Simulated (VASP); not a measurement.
# BaTiO3: NMR shieldings, part 3 of 5

Wanted: the shieldings and field gradients at the nuclei of BaTiO3. The cell has space group Pm-3m. The start is a cell from a database of measured crystal structures.

VASP 6.6.1, plane waves and PAW; the level of theory is named at each step.

Still holding for the runs below: This run has no spin polarisation, although Ti can carry a moment.

So far. Step 2 (Ground state): The cell has a gap of 1.85 eV on this mesh and a pressure of +3.4 GPa, which holds the misfit of the given cell and coordinates with this functional, and any error of cutoff, mesh and data sets. Spin-orbit coupling is left out, which can shift or reorder these edges.

## (3) Shielding tensors (continued)

Level of this step: chemical shifts by linear response (GIPAW), PBE, no spin polarisation; plane waves and PAW (Ba_sv, Ti_sv, O) (VASP).

From OUTCAR (step 3):

```text
The static configuration has the point symmetry O_h .

 Found     56 irreducible k-points:

   k-points           NKPTS =     56   k-points in BZ     NKDIM =     56   number of bands    NBANDS=     26

   dimension x,y,z NGX =    32 NGY =   32 NGZ =   32
   dimension x,y,z NGXF=    64 NGYF=   64 NGZF=   64

   ENCUT  =  560.0 eV  41.16 Ry    6.42 a.u.   7.73  7.73  7.73*2*pi/ulx,y,z

   NELECT =      40.0000    total number of electrons

  Total        1.3498491      1.3498491      1.3498491     -0.0000000      0.0000000      0.0000000
  in kB       33.6405416     33.6405416     33.6405416     -0.0000000      0.0000000      0.0000000
  external PRESSURE =      33.6405416 kB  Pullay stress =       0.0000000 kB

  energy-cutoff  :      560.00
  volume of cell :       64.29
      direct lattice vectors                 reciprocal lattice vectors
     4.006000000  0.000000000  0.000000000     0.249625562  0.000000000  0.000000000
     0.000000000  4.006000000  0.000000000     0.000000000  0.249625562  0.000000000
     0.000000000  0.000000000  4.006000000     0.000000000  0.000000000  0.249625562

 POSITION                                       TOTAL-FORCE (eV/Angst)
 -----------------------------------------------------------------------------------
      2.00300      2.00300      2.00300         0.000000      0.000000      0.000000
      0.00000      0.00000      0.00000         0.000000      0.000000      0.000000
      0.00000      0.00000      2.00300         0.000000      0.000000      0.000000
      0.00000      2.00300      0.00000         0.000000      0.000000      0.000000
      2.00300      0.00000      0.00000         0.000000      0.000000      0.000000
 -----------------------------------------------------------------------------------
    total drift:                                0.000000      0.000000     -0.000000

 Electric field gradients after diagonalization (V/A^2)
 (convention: |V_zz| > |V_xx| > |V_yy|)
----------------------------------------------------------------------
 ion       V_xx      V_yy      V_zz     asymmetry (V_yy - V_xx)/ V_zz
----------------------------------------------------------------------
   1      -0.000    -0.000    -0.000      -0.534
   2      -0.000     0.000    -0.000      -0.937
   3     -12.426   -12.426    24.851       0.000
   4     -12.426   -12.426    24.851       0.000
   5     -12.426   -12.426    24.851       0.000
----------------------------------------------------------------------

  ORBITAL MAGNETIC SUSCEPTIBILITY, excluding core contribution
 -------------------------------------------------------------
  Approximate magnetic susceptibility, pGv (10^-6 cm^3/mole)
     1        -35.786343         -0.000000         -0.000000
     2          0.000000        -35.786343          0.000000
     3          0.000000          0.000000        -35.786343
 -------------------------------------------------------------
  Approximate magnetic susceptibility, vGv (10^-6 cm^3/mole)
     1        -24.637307         -0.000000         -0.000000
     2         -0.000000        -24.637307         -0.000000
     3         -0.000000         -0.000000        -24.637307

  CSA tensor (J. Mason, Solid State Nucl. Magn. Reson. 2, 285 (1993))
  for chemical shielding  (including the isotropic core contribution)

  BDIR labels direction of applied magnetic field (i.e. B0)
  For BDIR==1, B0 along x-axis, etc.
  Induced field listed along cartesian directions for each BDIR
 ------------------------------------------------------------------------------------------
                 EXCLUDING G=0 CONTRIBUTION              INCLUDING G=0 CONTRIBUTION
 ------------------------------------------------------------------------------------------
  ion  BDIR            X           Y           Z                X           Y           Z
          (   iso_shield        span        skew ) (   iso_shield        span        skew )
 ------------------------------------------------------------------------------------------
    1     1    4766.1910     -0.0000     -0.0000        4776.4772     -0.0000     -0.0000
          2      -0.0000   4766.1910      0.0000          -0.0000   4776.4772      0.0000
          3       0.0000     -0.0000   4766.1910           0.0000     -0.0000   4776.4772
          (    4766.1910      0.0000      0.0000 ) (    4776.4772      0.0000      0.0000 )

    2     1    -340.4084     -0.0000     -0.0000        -330.1223     -0.0000     -0.0000
          2       0.0000   -340.4084     -0.0000          -0.0000   -330.1223     -0.0000
          3      -0.0000     -0.0000   -340.4084          -0.0000     -0.0000   -330.1223
          (    -340.4084      0.0000      0.0000 ) (    -330.1223      0.0000      0.0000 )

    3     1    -533.4277     -0.0000     -0.0000        -523.1415     -0.0000     -0.0000
          2      -0.0000   -533.4277      0.0000          -0.0000   -523.1415      0.0000
          3       0.0000      0.0000    -29.5331           0.0000      0.0000    -19.2469
          (    -365.4628    503.8946      1.0000 ) (    -355.1767    503.8946      1.0000 )

    4     1    -533.4277      0.0000      0.0000        -523.1415      0.0000      0.0000
          2      -0.0000    -29.5331      0.0000          -0.0000    -19.2469      0.0000
          3      -0.0000      0.0000   -533.4277          -0.0000      0.0000   -523.1415
          (    -365.4628    503.8946      1.0000 ) (    -355.1767    503.8946      1.0000 )

    5     1     -29.5331      0.0000      0.0000         -19.2469      0.0000      0.0000
          2       0.0000   -533.4277      0.0000           0.0000   -523.1415      0.0000
          3      -0.0000     -0.0000   -533.4277          -0.0000     -0.0000   -523.1415
          (    -365.4628    503.8946      1.0000 ) (    -355.1767    503.8946      1.0000 )
 ------------------------------------------------------------------------------------------

[... 3 parts as in an earlier step ...]

[... 2 further parts left out ...]
```

Spin-orbit coupling is left out, which changes shieldings on and beside heavy atoms by much.

Numbers from this step:

- Fermi energy: 3.889 eV
- pressure: 3.364 GPa
- gap on the k-mesh: 1.737 eV
- least direct gap on the k-mesh: 1.887 eV

Valence and core; the G = 0 term is that of a spherical sample. NMR shielding, by row:

| atom | isotropic shielding (ppm) | span (ppm) | skew | isotropic shielding without the G = 0 term (ppm) |
| --- | --- | --- | --- | --- |
| Ba1 | 4776 | 0 | - | 4766 |
| Ti2 | -330.1 | 0 | - | -340.4 |
| O3 | -355.2 | 503.9 | 1 | -365.5 |
| O4 | -355.2 | 503.9 | 1 | -365.5 |
| O5 | -355.2 | 503.9 | 1 | -365.5 |

Electric field gradients, by row:

| atom | Vxx (V/Å²) | Vyy (V/Å²) | Vzz (V/Å²) | asymmetry |
| --- | --- | --- | --- | --- |
| Ba1 | 0 | 0 | 0 | - |
| Ti2 | 0 | 0 | 0 | - |
| O3 | -12.43 | -12.43 | 24.85 | 0 |
| O4 | -12.43 | -12.43 | 24.85 | 0 |
| O5 | -12.43 | -12.43 | 24.85 | 0 |

Measured cost of this study's runs, whether or not they are used above (VASP, BaTiO3, 5 atoms), all on 2 MPI ranks of AMD EPYC 7R43 (Zen 3), shared host:

| run | level | k-mesh | cutoff | wall time |
| --- | --- | --- | --- | --- |
| SCF | PBE | 5×5×5 | 520 eV | 19 s |
| NMR shieldings and field gradients | PBE | 10×10×10 | 560 eV | 40 min |
| NMR shieldings and field gradients | LDA | 10×10×10 | 560 eV | 27 min |

(Continued in part 4 of 5.)

[Lines on the potential files, build, host, timing and source positions are cut from VASP's logs without a mark.]

[Logs are printed without paths, hosts, clocks, repeated set-up lines and the standing remarks that a program may print on its own settings, such as how far it seeks lower states.]

[Hosts, paths, dates, database ids (printed as entryN), source tags and the programs' standing remarks are cut or masked in the printed files.]
